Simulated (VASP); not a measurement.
# Nb2SnC (P6_3/mmc) in VASP: a series of runs

Nb2SnC is run at these levels: r2SCAN; tasks: single point.

Everything below comes from runs of VASP 6.6.1. Logs are shortened: lines on timing, memory, paths and dates and some standing lists are left out, and cuts for length are marked.

### 1 The cell of the first run

It takes space group P6_3/mmc (No. 194, hexagonal). Conventional cell: a = 3.268 Å, b = 3.268 Å, c = 13.763 Å, α = 90.00°, β = 90.00°, γ = 120.00°. Within 3.0 Å of Nb (site symmetry 3m) lie 3 C at 2.20 Å and 3 Nb at 2.95 Å and 3 Sn at 2.98 Å. Within 4.0 Å of Sn (site symmetry -6m2) lie 6 Nb at 2.98 Å and 6 Sn at 3.27 Å and 6 C at 3.92 Å. C (site symmetry -3m) has 6 Nb at 2.20 Å within 2.9 Å.

### 2 Single point, r2SCAN

The input, POSCAR:

```
Nb2SnC
1.0
    3.2680698983      0.0000000000      0.0000000000
   -1.6340349492      2.8302315533      0.0000000000
    0.0000000000      0.0000000000     13.7625584119
Nb Sn C
4 2 2
Direct
    0.3333333333      0.6666666667      0.0825204794
    0.3333333333      0.6666666667      0.4174795206
    0.6666666667      0.3333333333      0.5825204794
    0.6666666667      0.3333333333      0.9174795206
    0.3333333333      0.6666666667      0.7500000000
    0.6666666667      0.3333333333      0.2500000000
    0.0000000000      0.0000000000      0.0000000000
    0.0000000000      0.0000000000      0.5000000000
```

The input, INCAR.step1:

```
ALGO = Normal
EDIFF = 1E-4
ENCUT = 520
GGA = PE
ISMEAR = 0
LASPH = T
LCHARG = F
LREAL = F
LWAVE = T
NBANDS = 54
NELM = 60
PREC = Accurate
SIGMA = 0.1
```

The input, INCAR.step2:

```
ALGO = Normal
EDIFF = 1E-7
ENCUT = 520
ISIF = 2
ISMEAR = 0
ISTART = 1
LASPH = T
LCHARG = F
LMIXTAU = T
LREAL = F
LWAVE = F
METAGGA = R2SCAN
NBANDS = 54
NELM = 60
PREC = Accurate
SIGMA = 0.1
```

The input, KPOINTS:

```
k-points
0
Gamma
  12 12 4
```

Potentials or basis: VASP PAW PBE potentials, release 64 (Nb_sv, Sn_d, C).

Run with:

```sh
$ cat potpaw_PBE.64/Nb_sv/POTCAR potpaw_PBE.64/Sn_d/POTCAR potpaw_PBE.64/C/POTCAR > POTCAR
$ cp INCAR.step1 INCAR
$ mpirun -np 1 vasp_std > vasp.out
$ cp INCAR.step2 INCAR
$ mpirun -np 1 vasp_std > vasp.out
```

OUTCAR:

```text
EDIFF = 1E-7
   ENCUT = 520
   ISIF = 2
   ISMEAR = 0
   ISTART = 1
   LASPH = T
   LREAL = F
   METAGGA = R2SCAN
   NELM = 60
   PREC = Accurate

 ion  position               nearest neighbor table
   1  0.333  0.667  0.083-   7 2.20   7 2.20   7 2.20   4 2.95   4 2.95   4 2.95   6 2.98   6 2.98
                             6 2.98
   2  0.333  0.667  0.417-   8 2.20   8 2.20   8 2.20   3 2.95   3 2.95   3 2.95   6 2.98   6 2.98
                             6 2.98
   3  0.667  0.333  0.583-   8 2.20   8 2.20   8 2.20   2 2.95   2 2.95   2 2.95   5 2.98   5 2.98
                             5 2.98
   4  0.667  0.333  0.917-   7 2.20   7 2.20   7 2.20   1 2.95   1 2.95   1 2.95   5 2.98   5 2.98
                             5 2.98
   5  0.333  0.667  0.750-   3 2.98   4 2.98   3 2.98   4 2.98   3 2.98   4 2.98
   6  0.667  0.333  0.250-   1 2.98   2 2.98   1 2.98   2 2.98   1 2.98   2 2.98
   7  0.000  0.000  0.000-   1 2.20   4 2.20   4 2.20   1 2.20   4 2.20   1 2.20
   8  0.000  0.000  0.500-   2 2.20   3 2.20   3 2.20   2 2.20   3 2.20   2 2.20

  LATTYP: Found a hexagonal cell.
 ALAT       =     3.2680698983
 C/A-ratio  =     4.2112191110

  Lattice vectors:

 A1 = (   3.2680698983,   0.0000000000,   0.0000000000)
 A2 = (  -1.6340349492,   2.8302315533,   0.0000000000)
 A3 = (   0.0000000000,   0.0000000000,  13.7625584119)

Analysis of symmetry for initial positions (statically):
=====================================================================
 Subroutine PRICEL returns:
 Original cell was already a primitive cell.

 Routine SETGRP: Setting up the symmetry group for a
 hexagonal supercell.

 Subroutine GETGRP returns: Found 24 space group operations
 (whereof 12 operations were pure point group operations)
 out of a pool of 24 trial point group operations.

The static configuration has the point symmetry D_3d.
 The point group associated with its full space group is D_6h.

Analysis of symmetry for dynamics (positions and initial velocities):
=====================================================================
 Subroutine PRICEL returns:
 Original cell was already a primitive cell.

 Routine SETGRP: Setting up the symmetry group for a
 hexagonal supercell.

 Subroutine GETGRP returns: Found 24 space group operations
 (whereof 12 operations were pure point group operations)
 out of a pool of 24 trial point group operations.

The dynamic configuration has the point symmetry D_3d.
 The point group associated with its full space group is D_6h.

 Subroutine INISYM returns: Found 24 space group operations
 (whereof 12 operations are pure point group operations),
 and found     1 'primitive' translations

----------------------------------------------------------------------------------------

                                     Primitive cell

  volume of cell :     127.2953

  direct lattice vectors                    reciprocal lattice vectors
     3.268069898  0.000000000  0.000000000     0.305991007  0.176663990  0.000000000
    -1.634034949  2.830231553  0.000000000     0.000000000  0.353327981  0.000000000
     0.000000000  0.000000000 13.762558412     0.000000000  0.000000000  0.072660909

  length of vectors
     3.268069898  3.268069898 13.762558412     0.353327981  0.353327981  0.072660909

  position of ions in fractional coordinates (direct lattice)
     0.333333333  0.666666667  0.082520479
     0.333333333  0.666666667  0.417479521
     0.666666667  0.333333333  0.582520479
     0.666666667  0.333333333  0.917479521
     0.333333333  0.666666667  0.750000000
     0.666666667  0.333333333  0.250000000
     0.000000000  0.000000000  0.000000000
     0.000000000  0.000000000  0.500000000

  ion indices of the primitive-cell ions
   primitive index   ion index
                 1           1
                 2           2
                 3           3
                 4           4
                 5           5
                 6           6
                 7           7
                 8           8

----------------------------------------------------------------------------------------

 KPOINTS: k-points

Automatic generation of k-mesh.
 Grid dimensions read from file:
 generate k-points for:   12   12    4

 Generating k-lattice:

  Cartesian coordinates                     Fractional coordinates (reciprocal lattice)
     0.025499251  0.014721999  0.000000000     0.083333333  0.000000000  0.000000000
     0.000000000  0.029443998  0.000000000     0.000000000  0.083333333  0.000000000
     0.000000000  0.000000000  0.018165227     0.000000000  0.000000000  0.250000000

  Length of vectors
     0.029443998  0.029443998  0.018165227

  Shift w.r.t. Gamma in fractional coordinates (k-lattice)
     0.000000000  0.000000000  0.000000000

 Subroutine IBZKPT returns following result:
 ===========================================

 Found     57 irreducible k-points:

 Following reciprocal coordinates:
            Coordinates               Weight
  0.000000  0.000000  0.000000      1.000000
  0.083333  0.000000  0.000000      6.000000
  0.166667  0.000000  0.000000      6.000000
  0.250000 -0.000000  0.000000      6.000000
  0.333333  0.000000  0.000000      6.000000
  0.416667  0.000000  0.000000      6.000000
[... 16 lines left out ...]
  0.250000 -0.000000  0.250000     12.000000
  0.333333  0.000000  0.250000     12.000000
 [... further k-points ...]
   k-points           NKPTS =     57   k-points in BZ     NKDIM =     57   number of bands    NBANDS=     54
   number of dos      NEDOS =    301   number of ions     NIONS =      8
   total plane-waves  NPLWV =  62208
   dimension x,y,z NGX =    24 NGY =   24 NGZ =  108
   dimension x,y,z NGXF=    48 NGYF=   48 NGZF=  216
   ions per type =               4   2   2
   NGX,Y,Z   is equivalent  to a cutoff of  12.21, 12.21, 13.05 a.u.
   NGXF,Y,Z  is equivalent  to a cutoff of  24.42, 24.42, 26.09 a.u.
 SYSTEM =  unknown system
   PREC   = accura    normal or accurate (medium, high low for compatibility)
   ISTART =      1    job   : 0-new  1-cont  2-samecut
   ICHARG =      0    charge: 1-file 2-atom 10-const
   ISPIN  =      1    spin polarized calculation?
   LNONCOLLINEAR =      F non collinear calculations
   LSORBIT =      F    spin-orbit coupling
   LASPH  =      T    aspherical Exc in radial PAW
   ENCUT  =  520.0 eV  38.22 Ry    6.18 a.u.   6.08  6.08 25.59*2*pi/ulx,y,z
   NELM   =     60;   NELMIN=  2; NELMDL=  0     # of ELM steps
   EDIFF  = 0.1E-06   stopping-criterion for ELM
   LREAL  =      F    real-space projection
   EDIFFG = 0.1E-05   stopping-criterion for IOM
   NSW    =      0    number of steps for IOM
   IBRION =     -1    ionic relax: 0-MD 1-quasi-New 2-CG
   NFREE  =      0    steps in history (QN), initial steepest desc. (CG)
   ISIF   =      2    stress and relaxation
   ISYM   =      2    0-nonsym 1-usesym 2-fastsym
   POTIM  = 0.5000    time-step for ionic-motion
   TEBEG  =    0.0;   TEEND  =   0.0 temperature during run
   PSTRESS=    0.0 pullay stress
   NELECT =      88.0000    total number of electrons
   NUPDOWN=      -1.0000    fix difference up-down
   EMIN   =  10.00;   EMAX   =-10.00  energy-range for DOS
   EFERMI =   0.00;   METHOD = LEGACY
   ISMEAR =     0;   SIGMA  =   0.10  broadening in eV -4-tet -1-fermi 0-gaus
   EFERMI_NEDOS =   21; number of points for ismear=-14 and -15
   IALGO  =     38    algorithm
   IMIX   =      4    mixing-type and parameters
     AMIX     =   0.40;   BMIX     =  1.00
     AMIX_MAG =   1.60;   BMIX_MAG =  1.00
  volume/ion in A,a.u.               =      15.91       107.38
  Fermi-wavevector in a.u.,A,eV,Ry     =   1.447543  2.735460 28.509397  2.095382
  Thomas-Fermi vector in A             =   2.565486
   LORBIT       =      0    0 simple, 1 ext, 2 COOP (PROOUT), +10 PAW based schemes
   METAGGA = R2SCAN    functional components
   LHFCALC =     F    Hartree Fock is set to
   AEXX    =    0.0000 exact exchange contribution
   IVDW    =     0    specifies the selected vdW correction
   LEPSILON=     F    determine dielectric tensor
   LRPA    =     F    only Hartree local field effects (RPA)
 non-spin polarized calculation
 Gauss-broadening in eV      SIGMA  =   0.10
  energy-cutoff  :      520.00
  volume of cell :      127.30
 maximum number of plane-waves:      3474
   NGX = 13   NGY = 13   NGZ = 51

 number of electron      88.0000015 magnetization

 Free energy of the ion-electron system (eV)
  ---------------------------------------------------
  ext. energy  EPLUGINS =         0.00000000
  ---------------------------------------------------
  free energy    TOTEN  =      -172.66161846 eV

  energy without entropy =     -172.64268998  energy(sigma->0) =     -172.65215422

 E-fermi :  11.5150     XC(G=0): -13.2452

 val. band max:       11.5114827829   @ k =   0.3333   0.3333   0.0000
 cond. band min:      11.5247216889   @ k =   0.3333   0.0000   0.0000
 fundamental gap:      0.0132389060
 Fermi energy:        11.5150289584

 k-point     1 :       0.0000    0.0000    0.0000
  band No.  band energies     occupation
      1     -45.7204      2.00000
      2     -45.7202      2.00000
      3     -45.5936      2.00000
      4     -45.5934      2.00000
      5     -21.4973      2.00000
      6     -21.4891      2.00000
[... 46 lines left out ...]
     53      14.6396      0.00000
     54      14.7205      0.00000

 k-point     2 :       0.0833    0.0000    0.0000
  band No.  band energies     occupation
      1     -45.7151      2.00000
      2     -45.7149      2.00000
      3     -45.5921      2.00000
      4     -45.5919      2.00000
      5     -21.4883      2.00000
      6     -21.4808      2.00000
[... 46 lines left out ...]
     53      15.0460      0.00000
     54      15.2391      0.00000
[... 1195 lines left out ...]
     53      14.4381      0.00000
     54      14.5210      0.00000

 k-point    24 :       0.3333    0.0000    0.2500
  band No.  band energies     occupation
      1     -45.6556      2.00000
      2     -45.6556      2.00000
      3     -45.5824      2.00000
      4     -45.5823      2.00000
      5     -21.4451      2.00000
      6     -21.4440      2.00000
[... 46 lines left out ...]
     53      14.3712      0.00000
     54      14.4712      0.00000

 [... further k-points ...]

------------------------ aborting loop because EDIFF is reached ----------------------------------------

  FORCE on cell =-STRESS in cart. coord.  units (eV):
  Direction    XX          YY          ZZ          XY          YZ          ZX
  --------------------------------------------------------------------------------------
  -------------------------------------------------------------------------------------
  Total       -0.0586860     -0.0586860     -0.0989562      0.0000000      0.0000000      0.0000000
  in kB       -0.7386391     -0.7386391     -1.2454928      0.0000000      0.0000000      0.0000000
  external PRESSURE =      -0.9075903 kB  Pullay stress =       0.0000000 kB

 VOLUME and BASIS-vectors are now :
 -----------------------------------------------------------------------------
  energy-cutoff  :      520.00
  volume of cell :      127.30
      direct lattice vectors                 reciprocal lattice vectors
     3.268069898  0.000000000  0.000000000     0.305991007  0.176663990  0.000000000
    -1.634034949  2.830231553  0.000000000     0.000000000  0.353327981  0.000000000
     0.000000000  0.000000000 13.762558412     0.000000000  0.000000000  0.072660909

 POSITION                                       TOTAL-FORCE (eV/Angst)
 -----------------------------------------------------------------------------------
     -0.00000      1.88682      1.13569         0.000000     -0.000000     -0.013722
     -0.00000      1.88682      5.74559         0.000000     -0.000000      0.013722
      1.63403      0.94341      8.01697         0.000000     -0.000000     -0.013722
      1.63403      0.94341     12.62687        -0.000000     -0.000000      0.013722
     -0.00000      1.88682     10.32192         0.000000     -0.000000      0.000000
      1.63403      0.94341      3.44064        -0.000000      0.000000      0.000000
      0.00000      0.00000      0.00000        -0.000000     -0.000000      0.000000
      0.00000      0.00000      6.88128        -0.000000     -0.000000      0.000000
 -----------------------------------------------------------------------------------
    total drift:                               -0.000000      0.000000     -0.000000

  FREE ENERGIE OF THE ION-ELECTRON SYSTEM (eV)
  ---------------------------------------------------
  free  energy   TOTEN  =      -172.6616184633 eV

  energy  without entropy=     -172.6426899791  energy(sigma->0) =     -172.65215422
```

It took 1.7 h on 1 thread of Intel Xeon 8259CL, shared host; peak memory 0.45 GiB.

Results:

```
Free energy            : -172.6616 eV
Pressure               : -0.1 GPa
Largest force          : 0.014 eV/Å
Band gap on the k mesh : zero (bands 44 and 45 overlap by 1.77 eV)
```

Forces on the atoms (eV/Å):
```
Nb   0.000  0.000 -0.014
Nb   0.000  0.000  0.014
Nb   0.000  0.000 -0.014
Nb   0.000  0.000  0.014
Sn   0.000  0.000  0.000
Sn   0.000  0.000  0.000
C    0.000  0.000  0.000
C    0.000  0.000  0.000
```

Caveat: the PAW data sets were made with another functional, which shifts forces and pressure a little; spin-orbit coupling is left out, which moves the levels of the heavy elements.

### 3 Single point, r2SCAN (17.50 Å³/atom)

This run uses another cell than the first one, of 17.50 Å³/atom.

The input, POSCAR:

```
Nb2SnC
1.0
    3.4043015624      0.0000000000      0.0000000000
   -1.7021507812      2.9482116352      0.0000000000
    0.0000000000      0.0000000000     13.9514223312
Nb Sn C
4 2 2
Direct
    0.3333333333      0.6666666667      0.0770957936
    0.3333333333      0.6666666667      0.4229042064
    0.6666666667      0.3333333333      0.5770957936
    0.6666666667      0.3333333333      0.9229042064
    0.3333333333      0.6666666667      0.7500000000
    0.6666666667      0.3333333333      0.2500000000
    0.0000000000      0.0000000000      0.0000000000
    0.0000000000      0.0000000000      0.5000000000
```

The input, INCAR.step1:

```
SYSTEM = Nb2SnC
PREC     = Accurate       ! precision mode
ENCUT    = 520            ! plane-wave cutoff, eV
ISMEAR   = 0              ! smearing method
SIGMA    = 0.1            ! smearing width, eV
LREAL    = .FALSE.        ! projectors in reciprocal space
LASPH    = .TRUE.         ! aspherical terms in the spheres
NELM     = 80             ! most SCF steps
NBANDS   = 54             ! bands
GGA      = PE             ! functional
ALGO     = Normal         ! electronic algorithm
EDIFF    = 1E-4           ! SCF threshold, eV
LWAVE    = .TRUE.         ! write WAVECAR
LCHARG   = .FALSE.        ! write CHGCAR
```

The input, INCAR.step2:

```
SYSTEM = Nb2SnC
PREC     = Accurate       ! precision mode
ENCUT    = 520            ! plane-wave cutoff, eV
EDIFF    = 1E-7           ! SCF threshold, eV
ISMEAR   = 0              ! smearing method
SIGMA    = 0.1            ! smearing width, eV
LREAL    = .FALSE.        ! projectors in reciprocal space
LASPH    = .TRUE.         ! aspherical terms in the spheres
NELM     = 80             ! most SCF steps
ALGO     = Normal         ! electronic algorithm
ISIF     = 2              ! what is computed and relaxed
LWAVE    = .FALSE.        ! write WAVECAR
LCHARG   = .TRUE.         ! write CHGCAR
METAGGA  = R2SCAN         ! meta-GGA
LMIXTAU  = .TRUE.       
LELF     = .TRUE.         ! ELF
LVHAR    = .TRUE.       
NBANDS   = 54             ! bands
ISTART   = 1
```

The input, KPOINTS:

```
Automatic mesh
0
G
  12 12 4
  0 0 0
```

Potentials or basis: VASP PAW PBE potentials, release 64 (Nb_sv, Sn_d, C).

Run with:

```sh
$ cat potpaw_PBE.64/Nb_sv/POTCAR potpaw_PBE.64/Sn_d/POTCAR potpaw_PBE.64/C/POTCAR > POTCAR
$ cp INCAR.step1 INCAR
$ mpirun -np 1 vasp_std > vasp.out
$ cp INCAR.step2 INCAR
$ mpirun -np 1 vasp_std > vasp.out
```

It took 33 min on 1 thread of Intel Xeon 6975P-C (Granite Rapids), shared host; peak memory 0.54 GiB.

The run converged. Its results:

| Item | Value |
| --- | --- |
| Free energy | -172.1497 eV |
| Pressure | -11.5 GPa |
| Largest force | 0.009 eV/Å |
| Band gap on the k mesh | zero (bands 44 and 45 overlap by 1.76 eV) |

Forces on the atoms (eV/Å):
```
Nb   0.000  0.000 -0.009
Nb   0.000  0.000  0.009
Nb   0.000  0.000 -0.009
Nb   0.000  0.000  0.009
Sn   0.000  0.000  0.000
Sn   0.000  0.000  0.000
C    0.000  0.000  0.000
C    0.000  0.000  0.000
```

Stress tensor (GPa, compression positive):
```
-11.58   0.00   0.00
  0.00 -11.58   0.00
  0.00   0.00 -11.47
```

Levels at points of the mesh, in eV from the Fermi level:
```tsv
k point	band 42	band 43	band 44	band 45	band 46	band 47
(0.00, 0.00, 0.00)	-1.19	0.35	0.49	0.64	0.64	0.88
(0.50, 0.00, 0.00)	-2.60	0.61	0.78	0.87	1.01	1.17
(0.00, 0.00, 0.50)	-1.20	0.43	0.43	0.76	0.76	0.76
(0.50, 0.00, 0.50)	-2.61	0.77	0.77	0.86	0.86	1.29
```

Caveat: the cell stands under tension; the PAW data sets were made with another functional, which shifts forces and pressure a little; spin-orbit coupling is left out, which moves the levels of the heavy elements.

The gap in the log of VASP goes by the Fermi energy; the results here count the filled bands.